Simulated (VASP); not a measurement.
# LiPb (R-3m) in VASP: notebook

Runs on LiPb. Level: r2SCAN. Tasks: single point.

Everything below comes from runs of VASP 6.6.1. Logs are shortened: lines on timing, memory, paths and dates and some standing lists are left out, and cuts for length are marked.

## (1) The cell of the first run

The structure is trigonal, space group R-3m (No. 166). Conventional cell: a = 4.738 Å, b = 4.738 Å, c = 5.879 Å, α = 90.00°, β = 90.00°, γ = 120.00°. Within 3.8 Å of Li (site symmetry -3m) lie 8 Pb at 2.91 to 2.94 Å and 6 Li at 3.36 Å. Pb (site symmetry -3m) has 8 Li at 2.91 to 2.94 Å and 6 Pb at 3.36 Å within 3.8 Å.

## (2) Single point, r2SCAN (strain -0.050 along x and y, -0.050 along z)

Contents of POSCAR:

```
LiPb
1.0
    2.3688252697      1.3676419071      1.9595365000
   -2.3688252697      1.3676419071      1.9595365000
    0.0000000000     -2.7352838143      1.9595365000
Li Pb
1 1
Direct
    0.5000000000      0.5000000000      0.5000000000
    0.0000000000      0.0000000000      0.0000000000
```

Contents of INCAR.step1:

```
SYSTEM = LiPb
ALGO = Normal
EDIFF = 1E-4
ENCUT = 520
GGA = PE
ISMEAR = 0
LASPH = .True.
LCHARG = .False.
LREAL = .False.
LWAVE = .True.
NBANDS = 16
NELM = 100
PREC = Accurate
SIGMA = 0.15
```

Contents of INCAR.step2:

```
SYSTEM = LiPb
ALGO = Normal
EDIFF = 1E-7
ENCUT = 520
ISIF = 2
ISMEAR = 0
ISTART = 1
LASPH = .True.
LCHARG = .False.
LMIXTAU = .True.
LREAL = .False.
LWAVE = .False.
METAGGA = R2SCAN
NBANDS = 16
NELM = 100
PREC = Accurate
SIGMA = 0.15
```

Contents of KPOINTS:

```
k-points
0
Gamma
  12 12 12
  0 0 0
```

Potentials or basis: VASP PAW PBE potentials, release 64 (Li_sv, Pb_d).

Launch:

```bash
$ cat potpaw_PBE.64/Li_sv/POTCAR potpaw_PBE.64/Pb_d/POTCAR > POTCAR
$ cp INCAR.step1 INCAR
$ mpirun -np 1 vasp_std > vasp.out
$ cp INCAR.step2 INCAR
$ mpirun -np 1 vasp_std > vasp.out
```

OUTCAR:

```text
SYSTEM = LiPb
   EDIFF = 1E-7
   ENCUT = 520
   ISIF = 2
   ISMEAR = 0
   ISTART = 1
   LASPH = .True.
   LREAL = .False.
   METAGGA = R2SCAN
   NELM = 100
   PREC = Accurate

 ion  position               nearest neighbor table
   1  0.500  0.500  0.500-   2 2.91   2 2.91   2 2.91   2 2.91   2 2.91   2 2.91   2 2.94   2 2.94

   2  0.000  0.000  0.000-   1 2.91   1 2.91   1 2.91   1 2.91   1 2.91   1 2.91   1 2.94   1 2.94

  LATTYP: Found a trigonal (rhomboedric) cell.
 ALAT       =     3.3647527159
 COS(alpha) =     0.0087350608

  Lattice vectors:

 A1 = (   2.3688252697,   1.3676419071,   1.9595365000)
 A2 = (  -2.3688252697,   1.3676419071,   1.9595365000)
 A3 = (   0.0000000000,  -2.7352838143,   1.9595365000)

Analysis of symmetry for initial positions (statically):
=====================================================================
 Subroutine PRICEL returns:
 Original cell was already a primitive cell.

 Routine SETGRP: Setting up the symmetry group for a
 trigonal (rhombohedral) supercell.

 Subroutine GETGRP returns: Found 12 space group operations
 (whereof 12 operations were pure point group operations)
 out of a pool of 12 trial point group operations.

The static configuration has the point symmetry D_3d.

Analysis of symmetry for dynamics (positions and initial velocities):
=====================================================================
 Subroutine PRICEL returns:
 Original cell was already a primitive cell.

 Routine SETGRP: Setting up the symmetry group for a
 trigonal (rhombohedral) supercell.

 Subroutine GETGRP returns: Found 12 space group operations
 (whereof 12 operations were pure point group operations)
 out of a pool of 12 trial point group operations.

The dynamic configuration has the point symmetry D_3d.

 Subroutine INISYM returns: Found 12 space group operations
 (whereof 12 operations are pure point group operations),
 and found     1 'primitive' translations

----------------------------------------------------------------------------------------

                                     Primitive cell

  volume of cell :      38.0899

  direct lattice vectors                    reciprocal lattice vectors
     2.368825270  1.367641907  1.959536500     0.211075087  0.121864258  0.170108254
    -2.368825270  1.367641907  1.959536500    -0.211075087  0.121864258  0.170108254
     0.000000000 -2.735283814  1.959536500     0.000000000 -0.243728517  0.170108254

  length of vectors
     3.364752716  3.364752716  3.364752716     0.297221143  0.297221143  0.297221143

  position of ions in fractional coordinates (direct lattice)
     0.500000000  0.500000000  0.500000000
     0.000000000  0.000000000  0.000000000

  ion indices of the primitive-cell ions
   primitive index   ion index
                 1           1
                 2           2

----------------------------------------------------------------------------------------

 KPOINTS: k-points

Automatic generation of k-mesh.
 Grid dimensions read from file:
 generate k-points for:   12   12   12

 Generating k-lattice:

  Cartesian coordinates                     Fractional coordinates (reciprocal lattice)
     0.017589591  0.010155355  0.014175688     0.083333333 -0.000000000  0.000000000
    -0.017589591  0.010155355  0.014175688    -0.000000000  0.083333333  0.000000000
     0.000000000 -0.020310710  0.014175688     0.000000000  0.000000000  0.083333333

  Length of vectors
     0.024768429  0.024768429  0.024768429

  Shift w.r.t. Gamma in fractional coordinates (k-lattice)
     0.000000000  0.000000000  0.000000000

 Subroutine IBZKPT returns following result:
 ===========================================

 Found    189 irreducible k-points:

 Following reciprocal coordinates:
            Coordinates               Weight
  0.000000  0.000000  0.000000      1.000000
  0.083333 -0.000000  0.000000      6.000000
  0.166667 -0.000000  0.000000      6.000000
  0.250000 -0.000000  0.000000      6.000000
  0.333333 -0.000000 -0.000000      6.000000
  0.416667 -0.000000 -0.000000      6.000000
[... 16 lines left out ...]
  0.500000  0.166667  0.000000     12.000000
 -0.416667  0.166667  0.000000     12.000000
 [... further k-points ...]
   k-points           NKPTS =    189   k-points in BZ     NKDIM =    189   number of bands    NBANDS=     16
   number of dos      NEDOS =    301   number of ions     NIONS =      2
   total plane-waves  NPLWV =  21952
   dimension x,y,z NGX =    28 NGY =   28 NGZ =   28
   dimension x,y,z NGXF=    56 NGYF=   56 NGZF=   56
   ions per type =               1   1
   NGX,Y,Z   is equivalent  to a cutoff of  13.83, 13.83, 13.83 a.u.
   NGXF,Y,Z  is equivalent  to a cutoff of  27.67, 27.67, 27.67 a.u.
 SYSTEM =  LiPb
   PREC   = accura    normal or accurate (medium, high low for compatibility)
   ISTART =      1    job   : 0-new  1-cont  2-samecut
   ICHARG =      0    charge: 1-file 2-atom 10-const
   ISPIN  =      1    spin polarized calculation?
   LNONCOLLINEAR =      F non collinear calculations
   LSORBIT =      F    spin-orbit coupling
   LASPH  =      T    aspherical Exc in radial PAW
   ENCUT  =  520.0 eV  38.22 Ry    6.18 a.u.   6.26  6.26  6.26*2*pi/ulx,y,z
   NELM   =    100;   NELMIN=  2; NELMDL=  0     # of ELM steps
   EDIFF  = 0.1E-06   stopping-criterion for ELM
   LREAL  =      F    real-space projection
   EDIFFG = 0.1E-05   stopping-criterion for IOM
   NSW    =      0    number of steps for IOM
   IBRION =     -1    ionic relax: 0-MD 1-quasi-New 2-CG
   NFREE  =      0    steps in history (QN), initial steepest desc. (CG)
   ISIF   =      2    stress and relaxation
   ISYM   =      2    0-nonsym 1-usesym 2-fastsym
   POTIM  = 0.5000    time-step for ionic-motion
   TEBEG  =    0.0;   TEEND  =   0.0 temperature during run
   PSTRESS=    0.0 pullay stress
   NELECT =      17.0000    total number of electrons
   NUPDOWN=      -1.0000    fix difference up-down
   EMIN   =  10.00;   EMAX   =-10.00  energy-range for DOS
   EFERMI =   0.00;   METHOD = LEGACY
   ISMEAR =     0;   SIGMA  =   0.15  broadening in eV -4-tet -1-fermi 0-gaus
   EFERMI_NEDOS =   21; number of points for ismear=-14 and -15
   IALGO  =     38    algorithm
   IMIX   =      4    mixing-type and parameters
     AMIX     =   0.40;   BMIX     =  1.00
     AMIX_MAG =   1.60;   BMIX_MAG =  1.00
  volume/ion in A,a.u.               =      19.04       128.52
  Fermi-wavevector in a.u.,A,eV,Ry     =   1.251088  2.364213 21.296121  1.565221
  Thomas-Fermi vector in A             =   2.385052
   LORBIT       =      0    0 simple, 1 ext, 2 COOP (PROOUT), +10 PAW based schemes
   METAGGA = R2SCAN    functional components
   LHFCALC =     F    Hartree Fock is set to
   AEXX    =    0.0000 exact exchange contribution
   IVDW    =     0    specifies the selected vdW correction
   LEPSILON=     F    determine dielectric tensor
   LRPA    =     F    only Hartree local field effects (RPA)
 non-spin polarized calculation
 Gauss-broadening in eV      SIGMA  =   0.15
  energy-cutoff  :      520.00
  volume of cell :       38.09
 maximum number of plane-waves:      1064
 NGX is ok and might be reduce to    28
   NGX = 13   NGY = 13   NGZ = 13

 number of electron      16.9999995 magnetization

 Free energy of the ion-electron system (eV)
  ---------------------------------------------------
  ext. energy  EPLUGINS =         0.00000000
  ---------------------------------------------------
  free energy    TOTEN  =       -59.18704932 eV

  energy without entropy =      -59.17773453  energy(sigma->0) =      -59.18239193

 E-fermi :   7.0966     XC(G=0): -10.9155

 val. band max:        7.0965285507   @ k =   0.4167   0.2500   0.0833
 cond. band min:       7.0999944665   @ k =  -0.3333   0.5000   0.3333
 fundamental gap:      0.0034659158
 Fermi energy:         7.0965748606

 k-point     1 :       0.0000    0.0000    0.0000
  band No.  band energies     occupation
      1     -41.5056      2.00000
      2     -10.7347      2.00000
      3     -10.7347      2.00000
      4     -10.3088      2.00000
      5     -10.3088      2.00000
      6     -10.3047      2.00000
[... 8 lines left out ...]
     15      22.7493      0.00000
     16      22.7493      0.00000

 k-point     2 :       0.0833   -0.0000    0.0000
  band No.  band energies     occupation
      1     -41.5055      2.00000
      2     -10.7328      2.00000
      3     -10.7109      2.00000
      4     -10.3182      2.00000
      5     -10.3157      2.00000
      6     -10.3062      2.00000
[... 8 lines left out ...]
     15      22.0427      0.00000
     16      22.3651      0.00000

 k-point     3 :       0.1667   -0.0000    0.0000
  band No.  band energies     occupation
      1     -41.5050      2.00000
      2     -10.7276      2.00000
      3     -10.6464      2.00000
      4     -10.3435      2.00000
      5     -10.3406      2.00000
      6     -10.3043      2.00000
[... 8 lines left out ...]
     15      20.5480      0.00000
     16      21.5431      0.00000

 k-point     4 :       0.2500   -0.0000    0.0000
  band No.  band energies     occupation
      1     -41.5044      2.00000
      2     -10.7206      2.00000
      3     -10.5597      2.00000
      4     -10.3779      2.00000
      5     -10.3747      2.00000
      6     -10.3013      2.00000
[... 8 lines left out ...]
     15      19.1962      0.00000
     16      20.3234      0.00000
[... 324 lines left out ...]
 k-point    22 :       0.4167    0.1667    0.0000
  band No.  band energies     occupation
      1     -41.5028      2.00000
      2     -10.6487      2.00000
      3     -10.4810      2.00000
      4     -10.4302      2.00000
      5     -10.3638      2.00000
      6     -10.3288      2.00000
[... 8 lines left out ...]
     15      19.4122      0.00000
     16      21.2828      0.00000

 k-point    23 :       0.5000    0.1667    0.0000
  band No.  band energies     occupation
      1     -41.5026      2.00000
      2     -10.6464      2.00000
      3     -10.4904      2.00000
      4     -10.4391      2.00000
      5     -10.3412      2.00000
      6     -10.3279      2.00000
[... 8 lines left out ...]
     15      20.0121      0.00000
     16      20.4334      0.00000

 k-point    24 :      -0.4167    0.1667    0.0000
  band No.  band energies     occupation
      1     -41.5028      2.00000
      2     -10.6487      2.00000
      3     -10.4803      2.00000
      4     -10.4303      2.00000
      5     -10.3642      2.00000
      6     -10.3289      2.00000
[... 8 lines left out ...]
     15      19.5773      0.00000
     16      21.0168      0.00000

 [... further k-points ...]
[... 5 lines left out ...]
  --------------------------------------------------------------------------------------
  -------------------------------------------------------------------------------------
  Total        1.8576232      1.8576232      1.6442875      0.0000000     -0.0000000     -0.0000000
  in kB       78.1372586     78.1372586     69.1637131      0.0000000     -0.0000000     -0.0000000
  external PRESSURE =      75.1460768 kB  Pullay stress =       0.0000000 kB

 VOLUME and BASIS-vectors are now :
 -----------------------------------------------------------------------------
  energy-cutoff  :      520.00
  volume of cell :       38.09
      direct lattice vectors                 reciprocal lattice vectors
     2.368825270  1.367641907  1.959536500     0.211075087  0.121864258  0.170108254
    -2.368825270  1.367641907  1.959536500    -0.211075087  0.121864258  0.170108254
     0.000000000 -2.735283814  1.959536500     0.000000000 -0.243728517  0.170108254

 POSITION                                       TOTAL-FORCE (eV/Angst)
 -----------------------------------------------------------------------------------
      0.00000     -0.00000      2.93930         0.000000      0.000000      0.000000
      0.00000      0.00000      0.00000         0.000000     -0.000000     -0.000000
 -----------------------------------------------------------------------------------
    total drift:                               -0.000000     -0.000000      0.000000

  FREE ENERGIE OF THE ION-ELECTRON SYSTEM (eV)
  ---------------------------------------------------
  free  energy   TOTEN  =       -59.1870493227 eV

  energy  without entropy=      -59.1777345298  energy(sigma->0) =      -59.18239193
```

Wall time 13 min (1 thread of Oxide Virtual Turin-like, shared host); peak memory 0.22 GiB.

What came out:

```yaml
Free_energy: -59.1870 eV
Band_gap_on_the_k_mesh: zero (an odd number of electrons rules out a gap without spin polarisation)
```

Caveat: the cell differs from its parent crystal (strain -0.050 along x and y, -0.050 along z); the cutoff is under 1.25 times the usual one of these potentials, so pressure, stress and relaxed cells hold a basis-set (Pulay) error; the PAW data sets were made with another functional, which shifts forces and pressure a little; spin-orbit coupling is left out, which moves the levels of the heavy elements.

## (3) Single point, r2SCAN (strain -0.050 along x and y, -0.025 along z)

Contents of POSCAR:

```
LiPb
1.0
    2.3688252697      1.3676419071      2.0111032500
   -2.3688252697      1.3676419071      2.0111032500
    0.0000000000     -2.7352838143      2.0111032500
Li Pb
1 1
Direct
    0.5000000000      0.5000000000      0.5000000000
    0.0000000000      0.0000000000      0.0000000000
```

Contents of INCAR.step1:

```
ALGO = Normal ; EDIFF = 1E-4
ENCUT = 520 ; GGA = PE
ISMEAR = 0 ; LASPH = T
LCHARG = F ; LREAL = F
LWAVE = T ; NBANDS = 16
NELM = 60 ; PREC = Accurate
SIGMA = 0.15
```

Contents of INCAR.step2:

```
ALGO = Normal ; EDIFF = 1E-6
ENCUT = 520 ; ISIF = 2
ISMEAR = 0 ; ISTART = 1
LASPH = T ; LCHARG = F
LMIXTAU = T ; LREAL = F
LWAVE = F ; METAGGA = R2SCAN
NBANDS = 16 ; NELM = 60
PREC = Accurate ; SIGMA = 0.15
```

Contents of KPOINTS:

```
k-points
0
Gamma
  12 12 12
```

Potentials or basis: VASP PAW PBE potentials, release 64 (Li_sv, Pb_d).

Launch:

```bash
$ cat potpaw_PBE.64/Li_sv/POTCAR potpaw_PBE.64/Pb_d/POTCAR > POTCAR
$ cp INCAR.step1 INCAR
$ mpirun -np 1 vasp_std > vasp.out
$ cp INCAR.step2 INCAR
$ mpirun -np 1 vasp_std > vasp.out
```

Wall time 13 min (1 thread of Oxide Virtual Turin-like, shared host); peak memory 0.22 GiB.

It converged, with:

| Property | Result |
| --- | --- |
| Free energy | -59.2244 eV |
| Band gap on the k mesh | zero (an odd number of electrons rules out a gap without spin polarisation) |

Levels at points of the mesh, in eV from the Fermi level:
| k point | band 5 | band 6 | band 7 | band 8 | band 9 | band 10 | band 11 | band 12 | band 13 | band 14 |
| --- | --- | --- | --- | --- | --- | --- | --- | --- | --- | --- |
| (0.00, 0.00, 0.00) | -17.38 | -17.37 | -11.88 | 2.41 | 2.41 | 2.73 | 7.08 | 7.08 | 7.56 | 14.71 |
| (0.50, 0.00, 0.00) | -17.44 | -17.36 | -9.92 | -4.82 | 5.19 | 5.39 | 7.39 | 8.30 | 8.61 | 8.87 |
| (0.50, 0.50, 0.00) | -17.48 | -17.19 | -7.65 | -3.63 | -3.41 | 2.79 | 7.61 | 9.54 | 10.27 | 10.37 |
| (0.50, 0.50, 0.50) | -17.18 | -17.18 | -5.50 | -1.23 | -0.86 | -0.86 | 2.56 | 2.89 | 2.89 | 7.65 |

Caveat: the cell differs from its parent crystal (strain -0.050 along x and y, -0.025 along z); the cutoff is under 1.25 times the usual one of these potentials, so pressure, stress and relaxed cells hold a basis-set (Pulay) error; the PAW data sets were made with another functional, which shifts forces and pressure a little; spin-orbit coupling is left out, which moves the levels of the heavy elements.
